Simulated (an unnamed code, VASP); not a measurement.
# MnCl2 in two plane-wave programs, part 2 of 3

One calculation is typed for both programs; each brings its own data sets and cutoff. How far apart do they land? The structure shown is the end of the VASP relaxation below.

VASP 6.6.1 and the unnamed code.

So far: The starting structure; VASP: relaxation, r2SCAN.

## (3) the unnamed code: single point, r2SCAN

Level of this step: the unnamed code beside VASP: Kohn-Sham DFT, plane waves, r2SCAN (unnamed code).

The unnamed code runs on its default PAW (the set named soft_2) files.

The same cell, functional, mesh and smearing now go to the unnamed code, which takes its cutoff from its data sets.

File input.yaml:

```yaml
crystal:
  lattice:
    - [3.686, 0.0, 0.0]
    - [-1.843, 3.19216964, 0.0]
    - [0.0, 0.0, 23.735]
  atoms:
    - { symbol: Cl, position: [0.0, 0.0, 0.68130703] }
    - { symbol: Cl, position: [0.66666667, 0.33333333, 0.56474914] }
    - { symbol: Cl, position: [0.33333333, 0.66666667, 0.43525086] }
    - { symbol: Cl, position: [0.0, 0.0, 0.31869297] }
    - { symbol: Mn, position: [0.33333333, 0.66666667, 0.62295304], spin: 4.0 }
    - { symbol: Mn, position: [0.66666667, 0.33333333, 0.37704696], spin: 4.0 }
hamiltonian:
  xc: r2scan
  pseudopotentials: { kind: paw }
magnetization:
  spin_polarized: true
kpoints:
  mp_grid: { grid: [9, 9, 1] }
scf:
  occupations: { method: gaussian, width: 0.05 }
  n_extra_bands: 11
efield:
  axis: 3
  dipole_correction: true
  ramp_width: 0.04
output:
  forces: true
  eigenvalues: true
```

Command:

```
$ dft run input.yaml --threads 4 --pin off --max-ram 9216MiB --backend cpu --events-out ev --progress --plain --runs-dir out
```

Numbers of over 12 decimals in the logs are rounded to 6 here.

Output:

```text
scf.n_extra_bands = 11 over 29 filled bands (N_el = 58.0): the run solves 40 bands
Engine: dft, aarch64-unknown-linux-gnu
Pseudopotentials: kind: paw
Pseudopotential: Cl, paw, valence charge 7, recommended cutoff 500 eV (meta_gga), Cl.paw
Pseudopotential: Mn, paw, valence charge 15, recommended cutoff 500 eV (meta_gga), Mn.paw
Functional definition: r2SCAN
  parameter k0 = 0.174
  parameter k1 = 0.065
  parameter a1 = 4.9479
  exchange = r2scan_x(k0 = k0, k1 = k1, a1 = a1)
  correlation = r2scan_c
Crystal: 6 atoms, lattice volume = 279.274 Å³
Basis set: ecut = 500 eV, 7119 PW (Γ), exchange–correlation on 108×108×720 points (64 copies of the dense FFT grid, shifted against one another)
Bands: 40, of which v1, the nominal top of the filled ones, is band 29 counted from 1 (28 counted from 0)
Symmetry: 6 space group operations
k-points: 12 of 81 (time reversal used)
Non-local potential: Cl, projectors of the file, l = 0: 2, l = 1: 2, l = 2: 2
Non-local potential: Mn, projectors of the file, l = 0: 3, l = 1: 2, l = 2: 3, l = 3: 1
PAW form: soft (Blöchl's): semilocal exchange-correlation on the pseudo side does not see the compensation charge
PAW frozen core: Cl, regenerated for the run's functional (the file was generated under x = pbe(κ = 0.804, μ = 0.219515), c = pbe(β = 0.066725))
PAW frozen core: Mn, regenerated for the run's functional (the file was generated under x = pbe(κ = 0.804, μ = 0.219515), c = pbe(β = 0.066725))
PAW one-centre angular grid: Cl, 302 points (default); XC on 160 Gauss nodes
PAW one-centre angular grid: Mn, 590 points (default); XC on 160 Gauss nodes
Initial density: superposition of atomic densities (neutral atoms: chi_scale 0, normalization atom)
Starting moments: Σ|m| = 8 μB on 2 of 6 sites
Initial wavefunctions: pseudopotential atomic-orbital guess
Functional: x = r2scan, c = r2scan; τ floored in thin density (d = 2e-4 eV/Å³)
iter 1 solved again at ethr=2.49e-3 eV; its pass at ethr=3.10e-3 eV (dr2=1.44e0 eV) is discarded
SCF iter   1: F=—  HF=-12150.004954 eV  |F-HF|=—  |Δ(HF+E_count)|=         —  Δρ=4.07e-2 (↑4.07e-2 ↓2.61e-2)  dr2=1.48e0  dr2_τ=3.80e-2  dr2_m=2.60e0  M=10.000 μB ∫|m|=10.000 μB  β_m=1.00  ethr=2.49e-3  p=0.000 e·Å  D=5.81e-14 V/Å  ΔV_dip=-0.00 eV  dr2_dipole=2.26e-11  V_vac-E_F(+/−)=5.75/5.75 eV  ⟨swp⟩=2.2  Hψ=6410  notcnv=0
Mixer restart at iter 1: flushing history
efield: sawtooth ramp at fractional position 0.9800 (placed from the atoms, in the widest stretch of the axis that holds none; the zero of the levels goes with the place), width 0.0400; the density the first Hamiltonian is built on has a dipole p = 0.000 e·Å; the dipole correction subtracts the counter field D = 5.81e-14 V/Å, which shifts the + side's vacuum level by -0.00 eV against the − side's; the planar-averaged density in the ramp window peaks in size at 6.2e-7 e/Å³
preconditioner: auto → Resta (q_TF=auto, 2.100 Å⁻¹)  ε∞=2.8  [insulator: Δε(μ)=1.643 eV  Ē_g=10.631 eV  σ=0.050 eV  W_gap=1.00  n_scr=44 (ndim 8)  ℏωp=14.4 eV  f_vac=0.514  D(μ)=0.00/eV (n_scr^D=0)  ε∞_Penn≈2.8  vacuum switching on, ρ_ref=8.2e-3 e/Å³]
spin=Collinear: Resta preconditioning applied to the charge; magnetization (m = ρ↑ − ρ↓) channel mixes plain (no charge-response kernel on spin).
SCF iter   2: F=—  HF=-12149.870212 eV  |F-HF|=—  |Δ(HF+E_count)|=   1.35e-1  Δρ=8.42e-3 (↑7.45e-3 ↓8.42e-3)  dr2=5.95e-1  dr2_τ=1.25e-2  dr2_m=4.14e-3  M=10.000 μB ∫|m|=10.000 μB  β_m=1.00  ethr=2.49e-3  p=0.000 e·Å  D=6.78e-7 V/Å  ΔV_dip=-0.00 eV  dr2_dipole=4.20e-11  V_vac-E_F(+/−)=5.45/5.45 eV  ⟨swp⟩=2.2  Hψ=1981  notcnv=0  defer=18  κ⁻¹=1.0e0(r=1)
SCF iter   3: F=—  HF=-12150.885238 eV  |F-HF|=—  |Δ(HF+E_count)|=    1.02e0  Δρ=5.33e-3 (↑5.29e-3 ↓5.33e-3)  dr2=2.62e-1  dr2_τ=3.56e-3  dr2_m=7.93e-5  M=10.000 μB ∫|m|=10.001 μB  β_m=1.00  ethr=1.03e-3  p=-0.000 e·Å  D=-1.39e-7 V/Å  ΔV_dip=0.00 eV  dr2_dipole=7.19e-14  V_vac-E_F(+/−)=5.43/5.43 eV  ⟨swp⟩=2.6  Hψ=1445  notcnv=0  defer=22  κ⁻¹=2.6e-2(r=2)
SCF iter   4: F=—  HF=-12151.712922 eV  |F-HF|=—  |Δ(HF+E_count)|=         —  Δρ=1.81e-3 (↑1.81e-3 ↓1.46e-3)  dr2=1.58e-2  dr2_τ=3.22e-4  dr2_m=5.81e-4  M=10.000 μB ∫|m|=10.003 μB  β_m=1.00  ethr=4.51e-4  p=-0.000 e·Å  D=-3.46e-7 V/Å  ΔV_dip=0.00 eV  dr2_dipole=6.52e-13  V_vac-E_F(+/−)=5.44/5.44 eV  ⟨swp⟩=2.5  Hψ=2051  notcnv=0  defer=28  κ⁻¹=2.6e-2(r=2)
SCF iter   5: F=—  HF=-12151.730867 eV  |F-HF|=—  |Δ(HF+E_count)|=         —  Δρ=1.13e-3 (↑1.13e-3 ↓1.02e-3)  dr2=7.26e-3  dr2_τ=1.41e-4  dr2_m=5.09e-5  M=10.000 μB ∫|m|=10.003 μB  β_m=1.00  ethr=2.72e-5  p=-0.000 e·Å  D=-2.71e-7 V/Å  ΔV_dip=0.00 eV  dr2_dipole=6.54e-13  V_vac-E_F(+/−)=5.45/5.45 eV  ⟨swp⟩=2.1  Hψ=1330  notcnv=0  defer=37  κ⁻¹=2.6e-2(r=2)
SCF iter   6: F=—  HF=-12151.733656 eV  |F-HF|=—  |Δ(HF+E_count)|=   2.79e-3  Δρ=7.63e-4 (↑7.63e-4 ↓7.15e-4)  dr2=3.45e-3  dr2_τ=6.88e-5  dr2_m=1.28e-5  M=10.000 μB ∫|m|=10.002 μB  β_m=1.00  ethr=1.25e-5  p=-0.000 e·Å  D=-1.61e-7 V/Å  ΔV_dip=0.00 eV  dr2_dipole=5.13e-15  V_vac-E_F(+/−)=5.45/5.45 eV  ⟨swp⟩=1.2  Hψ=980  notcnv=0  defer=40  κ⁻¹=2.4e-4(r=3)
[...]
SCF iter  16: F=—  HF=-12151.737253 eV  |F-HF|=—  |Δ(HF+E_count)|=   2.09e-4  Δρ=1.60e-4 (↑1.45e-4 ↓1.60e-4)  dr2=2.14e-4  dr2_τ=2.18e-6  dr2_m=1.18e-5  M=0.000 μB ∫|m|=9.993 μB  β_m=0.30  ethr=9.45e-7  p=-0.000 e·Å  D=-1.83e-5 V/Å  ΔV_dip=0.00 eV  dr2_dipole=3.97e-9  V_vac-E_F(+/−)=5.40/5.40 eV  ⟨swp⟩=2.0  Hψ=1124  notcnv=0  defer=135  κ⁻¹=1.3e-5(r=5)
SCF iter  17: F=—  HF=-12151.737198 eV  |F-HF|=—  |Δ(HF+E_count)|=   5.52e-5  Δρ=3.36e-5 (↑2.44e-5 ↓3.36e-5)  dr2=3.75e-6  dr2_τ=8.51e-8  dr2_m=8.33e-7  M=0.000 μB ∫|m|=9.993 μB  β_m=0.30  ethr=3.70e-7  p=0.000 e·Å  D=6.40e-5 V/Å  ΔV_dip=-0.00 eV  dr2_dipole=3.55e-8  V_vac-E_F(+/−)=5.40/5.40 eV  ⟨swp⟩=2.0  Hψ=1512  notcnv=0  defer=135  κ⁻¹=1.6e-7(r=6)
SCF iter  18: F=—  HF=-12151.737202 eV  |F-HF|=—  |Δ(HF+E_count)|=         —  Δρ=2.25e-5 (↑1.75e-5 ↓2.25e-5)  dr2=1.83e-6  dr2_τ=5.70e-8  dr2_m=1.79e-7  M=0.000 μB ∫|m|=9.993 μB  ethr=6.47e-9  p=0.000 e·Å  D=3.48e-5 V/Å  ΔV_dip=-0.00 eV  dr2_dipole=1.19e-8  V_vac-E_F(+/−)=5.40/5.40 eV  ⟨swp⟩=2.1  Hψ=1276  notcnv=0  defer=134
Mixer restart at iter 18: flushing history
SCF iter  19: F=—  HF=-12151.736369 eV  |F-HF|=—  |Δ(HF+E_count)|=         —  Δρ=6.47e-6 (↑6.17e-6 ↓6.47e-6)  dr2=6.06e-7  dr2_τ=5.18e-9  dr2_m=4.43e-9  M=10.000 μB ∫|m|=10.002 μB  β_m=1.00  ethr=1.51e-8  p=0.000 e·Å  D=1.99e-8 V/Å  ΔV_dip=-0.00 eV  dr2_dipole=2.40e-15  V_vac-E_F(+/−)=5.42/5.42 eV  ⟨swp⟩=3.0  Hψ=1822  notcnv=0  defer=38
SCF iter  20: F=—  HF=-12151.736372 eV  |F-HF|=—  |Δ(HF+E_count)|=   2.89e-6  Δρ=4.81e-6 (↑4.54e-6 ↓4.81e-6)  dr2=3.11e-7  dr2_τ=3.39e-9  dr2_m=2.30e-9  M=10.000 μB ∫|m|=10.002 μB  β_m=1.00  ethr=1.04e-9  p=0.000 e·Å  D=2.13e-8 V/Å  ΔV_dip=-0.00 eV  dr2_dipole=3.27e-14  V_vac-E_F(+/−)=5.42/5.42 eV  ⟨swp⟩=2.1  Hψ=1563  notcnv=0  defer=38  κ⁻¹=1.0e0(r=1)
SCF iter  21: F=—  HF=-12151.736375 eV  |F-HF|=—  |Δ(HF+E_count)|=   2.78e-6  Δρ=2.81e-6 (↑2.81e-6 ↓2.69e-6)  dr2=9.34e-8  dr2_τ=8.47e-10  dr2_m=1.09e-10  M=10.000 μB ∫|m|=10.002 μB  β_m=1.00  ethr=5.35e-10  p=0.000 e·Å  D=6.82e-8 V/Å  ΔV_dip=-0.00 eV  dr2_dipole=1.70e-17  V_vac-E_F(+/−)=5.42/5.42 eV  ⟨swp⟩=2.0  Hψ=1654  notcnv=0  defer=38  κ⁻¹=7.1e-2(r=2)
SCF iter  22: F=—  HF=-12151.736376 eV  |F-HF|=—  |Δ(HF+E_count)|=   5.70e-7  Δρ=1.33e-6 (↑1.11e-6 ↓1.33e-6)  dr2=2.44e-8  dr2_τ=1.71e-10  dr2_m=1.10e-10  M=10.000 μB ∫|m|=10.002 μB  β_m=1.00  ethr=1.61e-10  p=0.000 e·Å  D=7.90e-8 V/Å  ΔV_dip=-0.00 eV  dr2_dipole=4.31e-14  V_vac-E_F(+/−)=5.42/5.42 eV  ⟨swp⟩=2.0  Hψ=1641  notcnv=0  defer=38  κ⁻¹=2.8e-2(r=3)
SCF iter  23: F=-12151.736376 eV  HF=-12151.736376 eV  |F-HF|=9.25e-9  |Δ(HF+E_count)|=   5.49e-8  Δρ=6.83e-7 (↑5.43e-7 ↓6.83e-7)  dr2=3.96e-9  dr2_τ=6.79e-11  dr2_m=5.58e-11  M=10.000 μB ∫|m|=10.002 μB  ethr=4.20e-11  p=0.000 e·Å  D=3.31e-8 V/Å  ΔV_dip=-0.00 eV  dr2_dipole=2.96e-15  V_vac-E_F(+/−)=5.42/5.42 eV  ⟨swp⟩=10.2  Hψ=4382  notcnv=0
SCF 1 converged in 23 iterations: F = -12151.736376 eV  dr2 = 3.96e-9
  greatest PAW one-centre occupation: 1.006 electrons in one spin orbital (limit 2), on the Mn atom at site 4 (counted from 0), in its partial waves of l = 1
this state was not tested for a lower state beside it, because the mixer in use, unlike msr1, does not test its closes by its own steps (another_mixer; see scf.mixing.algorithm and scf.lower_state_search)
SCF converged after 23 iterations
Magnetization: 10.0000 μB (34.0000 up, 24.0000 down)
Absolute magnetization: 10.0019 μB (∫|ρ↑−ρ↓|, with the PAW one-centre terms)
Spin contamination: 0.0133 ħ² per cell (⟨S²⟩ above its minimum at these occupations)
Per-site moments (μB) at R_I (Å): [(0.099656, 1.047391), (0.100145, 1.046590), (0.100145, 1.046590), (0.099656, 1.047391), (4.459961, 1.046590), (4.459961, 1.046590)]
Free energy (F): -12151.736376 eV
Harris-Foulkes:  -12151.736376 eV  (|F-HF|=9.25e-9)
Internal energy: -12151.736376 eV  (E = F + TS)
E sigma→0 (E₀):  -12151.736376 eV
Fermi energy:    0.083840 eV
Dipole field:    D = -0.000000 V/Å  (p = -0.000000 e·Å, saw-weighted, corrected)
Work function:   Φ+ = 5.4190 eV   Φ− = 5.4190 eV
Levels:          The Fermi level and band energies are counted from a zero that moves with the ramp; work functions are not
--- Per-component energies (eV) ---
  E_band       = -1201.261526
  E_kinetic    = 1239.547913
  E_local      = -37624.546529  (includes V_loc(G=0)·N_el)
  E_nonlocal   = 628.298716
  E_hartree    = 17998.652003
  E_xc         = -628.755457
  E_vxc        = -850.742164  (∫ρ·V_xc dr)
  E_paw        = -5306.372403  (= ΣΔE_a)
  E_vpaw       = -640.821103  (= ΣTr[D̂ρ^β])
  E_aug_tail   = 0.000134  (compensation charges beyond the density's cutoff)
  E_vtau       = 49.700017  (kinetic-family band-sum trace: ∫τ·v_τ [+ j·A + Jᵃ·Aᵃ] dr)
  E_efield     = 0.000000  (sawtooth field / dipole correction)
  E_vefield    = 0.000000  (∫n·V_field dr)
  E_ewald      = 11542.550962
  E_core_change = -1.111713  (= ΣΔE_core)
  E_smearing   = -0.000000  (= −TS)
  E_closure    = 0.000000  (closes the sum)
  Σ components = -12151.736376   (vs F -12151.736376, Δ=0.00e0)
--- Forces (eV/Å), atoms counted from 1 ---
  atom   1  Cl     0.00000000    -0.00000000     0.02075145
  atom   2  Cl     0.00000000     0.00000000     0.02027966
  atom   3  Cl    -0.00000000    -0.00000000    -0.02027937
  atom   4  Cl     0.00000000     0.00000000    -0.02075139
  atom   5  Mn     0.00000000    -0.00000000     0.01371687
  atom   6  Mn     0.00000000     0.00000000    -0.01371687
  max |Σ_I F_I| component: 3.44e-7 eV/Å
--- Band table (eV; the first three rows and the last of 24) ---
  k-point 0 ↑: bands = [... 25 lower, -3.3195, -3.3195, -3.3065, -3.1012, -3.0253, -1.3785, -1.3785, -1.3476, ... 7 higher]
  k-point 1 ↑: bands = [... 25 lower, -3.2629, -3.1671, -3.1325, -2.9438, -2.8375, -1.6064, -1.5738, -1.4340, ... 7 higher]
  k-point 2 ↑: bands = [... 25 lower, -3.3718, -3.0693, -3.0378, -2.9340, -2.8269, -1.9453, -1.7592, -1.5148, ... 7 higher]
  k-point 11 ↓: bands = [... 25 lower, 2.2259, 2.4177, 2.4252, 2.4266, 2.4266, 3.0549, 3.1277, 3.1277, ... 7 higher]
```

Elapsed: 31 s, on 4 threads of Arm Neoverse V2, shared host; peak memory 1.3 GiB; 1.9 min of CPU time.

## (4) Differences

Known differences besides the potentials themselves: VASP keeps PBE cores, the unnamed code makes them for the functional; the data sets hold 58 valence electrons in the unnamed code (default PAW (the set named soft_2) files) and 42 in VASP; the cutoff is 500 eV in the unnamed code and 300 eV in VASP (PREC = Normal); site moments are counted in spheres of each program's own size. Total energies have different zeros and are not compared.

Compared:

```
              quantity  unnamed  VASP  difference
gap on the k mesh (eV)   2.864  2.869      -0.005
     total moment (μB)   10.00  10.00        0.00
    moment on Mn5 (μB)    4.46   4.53       -0.07
    moment on Mn6 (μB)    4.46   4.53       -0.07
    moment on Cl2 (μB)    0.10   0.09       +0.01
    moment on Cl3 (μB)    0.10   0.09       +0.01
    moment on Cl1 (μB)    0.10   0.09       +0.01
    moment on Cl4 (μB)    0.10   0.09       +0.01
```

At this near-relaxed geometry the largest component of a force difference is 6 meV/Å. A gap on the mesh is an upper bound, since the band edges may lie between its points.

(Continued in part 3 of 3.)

[Lines on the potential files, build, host, timing and source positions are cut from VASP's logs without a mark.]

[Logs are printed without paths, hosts, clocks, repeated set-up lines and the standing remarks that a program may print on its own settings, such as how far it seeks lower states.]

[Hosts, paths, dates, database ids (printed as entryN), source tags and the programs' standing remarks are cut or masked in the printed files.]
